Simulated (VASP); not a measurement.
# BaF2 (Frankdicksonite) with SCAN: from relaxation to properties, part 5 of 6

What structure does BaF2 (Frankdicksonite) take at this level, and what are its properties? The start is a cell from a database of measured crystal structures.

VASP 6.6.1; SCAN; plane waves and PAW (Ba_sv, F).

So far, gap on the k-mesh (eV): step 2 (full relaxation (SCAN)) 7.20; step 5 (density of states (SCAN)) 7.21. The relaxed cell has a = 6.212 Å (conventional setting).

### 7. Dielectric tensor and Born charges (SCAN)

The response to a static field gives the electronic dielectric tensor and the Born charges. It needs tightly converged orbitals, hence the small EDIFF.

The input, INCAR:

```
SYSTEM = BaF2
PREC = Accurate
ENCUT = 520
EDIFF = 1E-07
NELM = 100
ISMEAR = 0
SIGMA = 0.01
LREAL = .FALSE.
ALGO = Normal
METAGGA = SCAN
LASPH = .TRUE.
NBANDS = 18
LORBIT = 11
LWAVE = .FALSE.
LCHARG = .FALSE.
LCALCEPS = .TRUE.
LPEAD = .TRUE.
```

The input, POSCAR:

```
BaF2
1.0
    0.0000000000      3.1057688478      3.1057688478
    3.1057688478      0.0000000000      3.1057688478
    3.1057688478      3.1057688478      0.0000000000
Ba F
1 2
Direct
    0.0000000000      0.0000000000      0.0000000000
    0.2500000000      0.2500000000      0.2500000000
    0.7500000000      0.7500000000      0.7500000000
```

The input, KPOINTS:

```
Automatic mesh
0
Gamma
6 6 6
0 0 0
```

Potentials, in the order of the species: Ba_sv and F (PBE family, release 64).

Run with:

```bash
mpirun -np 2 vasp_std
```

The log of the run:

```text
[... set-up lines as in an earlier step ...]
 entering main loop
       N       E                     dE             d eps       ncg     rms          rms(c)
DAV:   1     0.112265425879E+03    0.11227E+03   -0.13406E+04   576   0.127E+03
DAV:   2    -0.606578628375E+02   -0.17292E+03   -0.16958E+03   726   0.283E+02
DAV:   3    -0.680369903824E+02   -0.73791E+01   -0.73560E+01   694   0.624E+01
DAV:   4    -0.681392610782E+02   -0.10227E+00   -0.10220E+00   740   0.722E+00
DAV:   5    -0.681424009718E+02   -0.31399E-02   -0.31398E-02   740   0.869E-01    0.814E+00
DAV:   6    -0.589234658864E+02    0.92189E+01   -0.33480E+00   656   0.168E+01    0.328E+00
DAV:   7    -0.589347034748E+02   -0.11238E-01   -0.14360E+00   716   0.856E+00    0.250E+00
DAV:   8    -0.592082001813E+02   -0.27350E+00   -0.20941E+00   600   0.113E+01    0.378E+00
DAV:   9    -0.589439477753E+02    0.26425E+00   -0.13840E+00   602   0.866E+00    0.372E-01
DAV:  10    -0.589503250115E+02   -0.63772E-02   -0.51510E-02   674   0.163E+00    0.698E-01
DAV:  11    -0.589423492161E+02    0.79758E-02   -0.60840E-02   594   0.183E+00    0.170E-01
DAV:  12    -0.589419369061E+02    0.41231E-03   -0.39315E-03   604   0.473E-01    0.160E-02
DAV:  13    -0.589419762638E+02   -0.39358E-04   -0.43082E-04   660   0.157E-01    0.606E-02
DAV:  14    -0.589419276447E+02    0.48619E-04   -0.14339E-04   744   0.905E-02    0.192E-02
DAV:  15    -0.589419222775E+02    0.53673E-05   -0.33457E-05   604   0.446E-02    0.243E-03
DAV:  16    -0.589419225749E+02   -0.29745E-06   -0.79919E-07   796   0.598E-03    0.218E-03
DAV:  17    -0.589419227298E+02   -0.15487E-06   -0.14706E-07   468   0.316E-03    0.667E-04
DAV:  18    -0.589419227444E+02   -0.14657E-07   -0.18063E-08   302   0.112E-03
       N       E                     dE             d eps       ncg     rms          rms(c)
SDA:   1    -0.589419227357E+02   -0.58942E+02   -0.10627E-06  1224   0.266E-06   0.000E+00
DMP:   2    -0.589419227102E+02    0.25513E-07   -0.67196E-07  1224   0.109E-06   0.156E-06
 final diagonalization occupied
 p_tot=( -0.301E-08 -0.372E-09 -0.368E-09 )
       N       E                     dE             d eps       ncg     rms          rms(c)
 p_tot=( -0.301E-08 -0.372E-09 -0.368E-09 )
dp_tot=(  0.000E+00  0.000E+00  0.000E+00 )  diag[e(oo)]=(  1.00000    ---      ---   )
SDA:   1    -0.589419227513E+02   -0.15585E-07   -0.21229E-04  1224   0.531E-04   0.000E+00
 p_tot=(  0.212E-02  0.313E-07  0.313E-07 )
dp_tot=(  0.212E-02  0.316E-07  0.317E-07 )  diag[e(oo)]=(  1.64104    ---      ---   )
DMP:   2    -0.589419373586E+02   -0.14607E-04   -0.82532E-05  1224   0.104E-04   0.196E-04
 p_tot=(  0.401E-02  0.243E-07  0.243E-07 )
dp_tot=(  0.401E-02  0.247E-07  0.247E-07 )  diag[e(oo)]=(  2.21132    ---      ---   )
DMP:   3    -0.589419409673E+02   -0.36087E-05   -0.17759E-05  1224   0.571E-05  -0.245E-05
 p_tot=(  0.471E-02 -0.291E-07 -0.291E-07 )
dp_tot=(  0.471E-02 -0.287E-07 -0.288E-07 )  diag[e(oo)]=(  2.42371    ---      ---   )
DMP:   4    -0.589419416399E+02   -0.67260E-06   -0.18147E-05  1224   0.512E-05  -0.112E-05
 p_tot=(  0.457E-02 -0.875E-07 -0.875E-07 )
dp_tot=(  0.457E-02 -0.871E-07 -0.871E-07 )  diag[e(oo)]=(  2.38121    ---      ---   )
DMP:   5    -0.589419427395E+02   -0.10996E-05   -0.10971E-05  1224   0.226E-05   0.934E-06
 p_tot=(  0.425E-02 -0.114E-06 -0.114E-06 )
dp_tot=(  0.425E-02 -0.114E-06 -0.114E-06 )  diag[e(oo)]=(  2.28324    ---      ---   )
DMP:   6    -0.589419433341E+02   -0.59462E-06   -0.41638E-06  1224   0.908E-06   0.255E-06
 p_tot=(  0.409E-02 -0.106E-06 -0.106E-06 )
dp_tot=(  0.409E-02 -0.105E-06 -0.105E-06 )  diag[e(oo)]=(  2.23415    ---      ---   )
DMP:   7    -0.589419435161E+02   -0.18198E-06   -0.17461E-06  1224   0.518E-06  -0.158E-06
 p_tot=(  0.409E-02 -0.822E-07 -0.822E-07 )
dp_tot=(  0.409E-02 -0.819E-07 -0.819E-07 )  diag[e(oo)]=(  2.23561    ---      ---   )
DMP:   8    -0.589419436006E+02   -0.84473E-07   -0.11848E-06  1224   0.318E-06  -0.426E-07
 p_tot=(  0.415E-02 -0.647E-07 -0.647E-07 )
dp_tot=(  0.415E-02 -0.644E-07 -0.644E-07 )  diag[e(oo)]=(  2.25470    ---      ---   )
DMP:   9    -0.589419436577E+02   -0.57133E-07   -0.55586E-07  1224   0.138E-06   0.142E-08
 final diagonalization full
 p_tot=(  0.420E-02 -0.607E-07 -0.607E-07 )
dp_tot=(  0.420E-02 -0.603E-07 -0.603E-07 )  diag[e(oo)]=(  2.26929    ---      ---   )
       N       E                     dE             d eps       ncg     rms          rms(c)
SDA:   1    -0.589419226434E+02    0.20957E-04   -0.11463E-06  1224   0.287E-06   0.000E+00
DMP:   2    -0.589419227599E+02   -0.11653E-06   -0.60630E-07  1224   0.942E-07   0.150E-06
DMP:   3    -0.589419228075E+02   -0.47580E-07   -0.11154E-07  1224   0.104E-07   0.457E-07
 final diagonalization occupied
 p_tot=( -0.115E-05  0.722E-08 -0.816E-06 )
       N       E                     dE             d eps       ncg     rms          rms(c)
 p_tot=( -0.115E-05  0.722E-08 -0.816E-06 )
dp_tot=(  0.000E+00  0.000E+00  0.000E+00 )  diag[e(oo)]=(    ---    1.00000    ---   )
SDA:   1    -0.589419228114E+02   -0.51554E-07   -0.21226E-04  1224   0.531E-04   0.000E+00
 p_tot=( -0.968E-08  0.212E-02  0.183E-07 )
dp_tot=(  0.114E-05  0.212E-02  0.834E-06 )  diag[e(oo)]=(    ---    1.64104    ---   )
DMP:   2    -0.589419373526E+02   -0.14541E-04   -0.82506E-05  1224   0.104E-04   0.196E-04
 p_tot=(  0.579E-06  0.401E-02  0.406E-06 )
dp_tot=(  0.173E-05  0.401E-02  0.122E-05 )  diag[e(oo)]=(    ---    2.21132    ---   )
DMP:   3    -0.589419409832E+02   -0.36306E-05   -0.17751E-05  1224   0.571E-05  -0.244E-05
 p_tot=(  0.468E-06  0.471E-02  0.283E-06 )
dp_tot=(  0.162E-05  0.471E-02  0.110E-05 )  diag[e(oo)]=(    ---    2.42371    ---   )
DMP:   4    -0.589419416444E+02   -0.66128E-06   -0.18147E-05  1224   0.512E-05  -0.112E-05
 p_tot=(  0.145E-06  0.457E-02  0.434E-07 )
dp_tot=(  0.130E-05  0.457E-02  0.859E-06 )  diag[e(oo)]=(    ---    2.38121    ---   )
DMP:   5    -0.589419427358E+02   -0.10913E-05   -0.10968E-05  1224   0.226E-05   0.934E-06
 p_tot=( -0.543E-07  0.425E-02 -0.857E-07 )
dp_tot=(  0.110E-05  0.425E-02  0.730E-06 )  diag[e(oo)]=(    ---    2.28324    ---   )
DMP:   6    -0.589419433374E+02   -0.60163E-06   -0.41620E-06  1224   0.908E-06   0.255E-06
 p_tot=( -0.118E-06  0.409E-02 -0.120E-06 )
dp_tot=(  0.104E-05  0.409E-02  0.696E-06 )  diag[e(oo)]=(    ---    2.23415    ---   )
DMP:   7    -0.589419435185E+02   -0.18112E-06   -0.17452E-06  1224   0.518E-06  -0.158E-06
 p_tot=( -0.135E-06  0.409E-02 -0.126E-06 )
dp_tot=(  0.102E-05  0.409E-02  0.690E-06 )  diag[e(oo)]=(    ---    2.23560    ---   )
DMP:   8    -0.589419435986E+02   -0.80046E-07   -0.11846E-06  1224   0.318E-06  -0.426E-07
 p_tot=( -0.137E-06  0.415E-02 -0.123E-06 )
dp_tot=(  0.102E-05  0.415E-02  0.693E-06 )  diag[e(oo)]=(    ---    2.25470    ---   )
DMP:   9    -0.589419436579E+02   -0.59364E-07   -0.55585E-07  1224   0.138E-06   0.146E-08
 final diagonalization full
 p_tot=( -0.116E-06  0.420E-02 -0.105E-06 )
dp_tot=(  0.104E-05  0.420E-02  0.711E-06 )  diag[e(oo)]=(    ---    2.26929    ---   )
       N       E                     dE             d eps       ncg     rms          rms(c)
SDA:   1    -0.589419226371E+02    0.20961E-04   -0.11513E-06  1224   0.288E-06   0.000E+00
DMP:   2    -0.589419227749E+02   -0.13776E-06   -0.61756E-07  1224   0.950E-07   0.156E-06
DMP:   3    -0.589419228170E+02   -0.42118E-07   -0.11155E-07  1224   0.102E-07   0.464E-07
 final diagonalization occupied
 p_tot=( -0.810E-06 -0.115E-05  0.173E-07 )
       N       E                     dE             d eps       ncg     rms          rms(c)
 p_tot=( -0.810E-06 -0.115E-05  0.173E-07 )
dp_tot=(  0.000E+00  0.000E+00  0.000E+00 )  diag[e(oo)]=(    ---      ---    1.00000 )
SDA:   1    -0.589419228212E+02   -0.46356E-07   -0.21227E-04  1224   0.531E-04   0.000E+00
 p_tot=(  0.178E-06  0.643E-08  0.212E-02 )
dp_tot=(  0.987E-06  0.115E-05  0.212E-02 )  diag[e(oo)]=(    ---      ---    1.64105 )
DMP:   2    -0.589419373526E+02   -0.14531E-04   -0.82505E-05  1224   0.104E-04   0.196E-04
 p_tot=(  0.536E-06  0.543E-06  0.401E-02 )
dp_tot=(  0.135E-05  0.169E-05  0.401E-02 )  diag[e(oo)]=(    ---      ---    2.21133 )
DMP:   3    -0.589419409878E+02   -0.36351E-05   -0.17750E-05  1224   0.571E-05  -0.245E-05
 p_tot=(  0.335E-06  0.391E-06  0.471E-02 )
dp_tot=(  0.114E-05  0.154E-05  0.471E-02 )  diag[e(oo)]=(    ---      ---    2.42371 )
DMP:   4    -0.589419416467E+02   -0.65895E-06   -0.18147E-05  1224   0.512E-05  -0.112E-05
 p_tot=(  0.572E-07  0.786E-07  0.457E-02 )
dp_tot=(  0.867E-06  0.122E-05  0.457E-02 )  diag[e(oo)]=(    ---      ---    2.38121 )
DMP:   5    -0.589419427360E+02   -0.10893E-05   -0.10968E-05  1224   0.226E-05   0.934E-06
 p_tot=( -0.757E-07 -0.859E-07  0.425E-02 )
dp_tot=(  0.734E-06  0.106E-05  0.425E-02 )  diag[e(oo)]=(    ---      ---    2.28324 )
DMP:   6    -0.589419433386E+02   -0.60255E-06   -0.41620E-06  1224   0.908E-06   0.255E-06
 p_tot=( -0.114E-06 -0.123E-06  0.409E-02 )
dp_tot=(  0.696E-06  0.102E-05  0.409E-02 )  diag[e(oo)]=(    ---      ---    2.23415 )
DMP:   7    -0.589419435191E+02   -0.18049E-06   -0.17452E-06  1224   0.518E-06  -0.158E-06
 p_tot=( -0.134E-06 -0.128E-06  0.409E-02 )
dp_tot=(  0.675E-06  0.102E-05  0.409E-02 )  diag[e(oo)]=(    ---      ---    2.23560 )
DMP:   8    -0.589419435981E+02   -0.79032E-07   -0.11846E-06  1224   0.318E-06  -0.426E-07
 p_tot=( -0.142E-06 -0.127E-06  0.415E-02 )
dp_tot=(  0.668E-06  0.102E-05  0.415E-02 )  diag[e(oo)]=(    ---      ---    2.25470 )
DMP:   9    -0.589419436581E+02   -0.59981E-07   -0.55583E-07  1224   0.138E-06   0.146E-08
 final diagonalization full
 p_tot=( -0.122E-06 -0.108E-06  0.420E-02 )
dp_tot=(  0.687E-06  0.104E-05  0.420E-02 )  diag[e(oo)]=(    ---      ---    2.26929 )
   1 F= -.58941944E+02 E0= -.58941944E+02  d E =-.596428E-29
```

Elapsed: 61 min, on 2 MPI ranks of AMD EPYC 7R43, shared host; peak memory 0.67 GiB; 2 h of CPU time.

From OUTCAR (step 7):

```text
   k-points           NKPTS =     16   k-points in BZ     NKDIM =     16   number of bands    NBANDS=     18

   NELECT =      24.0000    total number of electrons

            Ionic dipole moment: p[ion]=(     0.00000     0.00000     0.00000 ) |e| Angst

 Total electronic dipole moment: p[elc]=(    -0.00000    -0.00000     0.00420 ) |e| Angst

 MACROSCOPIC STATIC DIELECTRIC TENSOR (including local field effects)
 ------------------------------------------------------
           2.269290     0.000000     0.000000
           0.000000     2.269290     0.000000
          -0.000000     0.000000     2.269290
 ------------------------------------------------------

 PIEZOELECTRIC TENSOR (including local field effects) (C/m^2)
          XX          YY          ZZ          XY          YZ          ZX
  --------------------------------------------------------------------------------
  x     0.00000     0.00000     0.00000     0.00000     0.00000     0.00000
  y     0.00000     0.00000     0.00000     0.00000     0.00000     0.00000
  z     0.00000     0.00000     0.00000     0.00000     0.00000     0.00000

 BORN EFFECTIVE CHARGES (including local field effects) (in |e|, cummulative output)
 ---------------------------------------------------------------------------------
 ion    1
    1     2.58604    -0.00000    -0.00000
    2     0.00000     2.58604     0.00000
    3     0.00000     0.00000     2.58604
 ion    2
    1    -1.29302    -0.00000     0.00000
    2    -0.00000    -1.29302    -0.00000
    3     0.00000     0.00000    -1.29302
 ion    3
    1    -1.29302     0.00000     0.00000
    2    -0.00000    -1.29302    -0.00000
    3     0.00000     0.00000    -1.29302

  Total       -0.0064734     -0.0064734     -0.0064734      0.0000000     -0.0000000     -0.0000000
  in kB       -0.1731024     -0.1731024     -0.1731024      0.0000000     -0.0000000     -0.0000000
  external PRESSURE =      -0.1731024 kB  Pullay stress =       0.0000000 kB

 POSITION                                       TOTAL-FORCE (eV/Angst)
 -----------------------------------------------------------------------------------
      0.00000      0.00000      0.00000         0.000000      0.000000      0.000000
      1.55288      1.55288      1.55288        -0.000000     -0.000000     -0.000000
      4.65865      4.65865      4.65865         0.000000      0.000000      0.000000
 -----------------------------------------------------------------------------------
    total drift:                                0.000000      0.000000      0.000000

[... 7 parts as in an earlier step ...]

[... 3 further parts left out ...]
```

Energies printed during the response cycles are not total energies of the cell.

This step gave:

```
irreducible k-points : 16
```

Electronic dielectric tensor with local fields:

```
2.27 0.00 0.00
0.00 2.27 0.00
0.00 0.00 2.27
```

Born effective charge (e), principal values of the symmetric part by kind of site:

| atom | atoms with these values | low | middle | high | mean |
| --- | --- | --- | --- | --- | --- |
| Ba1 | 1 | 2.59 | 2.59 | 2.59 | 2.59 |
| F2 | 2 | -1.29 | -1.29 | -1.29 | -1.29 |

In full for F2:

```
-1.29  0.00  0.00
 0.00 -1.29  0.00
 0.00  0.00 -1.29
```

The Born charges sum to zero; the printed set may have that rule imposed, so this is no test. Born charges and mode vectors give each infrared mode its dipole; summed over the modes, dipole squared over frequency squared adds 5.16 to the electronic 2.27, for a mean static constant of 7.43. With one infrared mode the Lyddane-Sachs-Teller relation, LO/TO = (ε0/ε∞)^½, puts the longitudinal line at 342 cm⁻¹. The mean Born charge of F, -1.29 e, exceeds its nominal -1, the mark of charge that flows along bonds as atoms move.

(Continued in part 6 of 6.)

[Lines on the potential files, build, host, timing and source positions are cut from VASP's logs without a mark.]

[Logs are printed without paths, hosts, clocks, repeated set-up lines and the standing remarks that a program may print on its own settings, such as how far it seeks lower states.]

[Hosts, paths, dates, database ids (printed as entryN), source tags and the programs' standing remarks are cut or masked in the printed files.]

[A measured line is paired with the nearest computed mode of its activity, which favours agreement.]

[In band tables of VASP the shares of atoms and orbitals are scaled to a sum of 1 inside the atoms' spheres.]
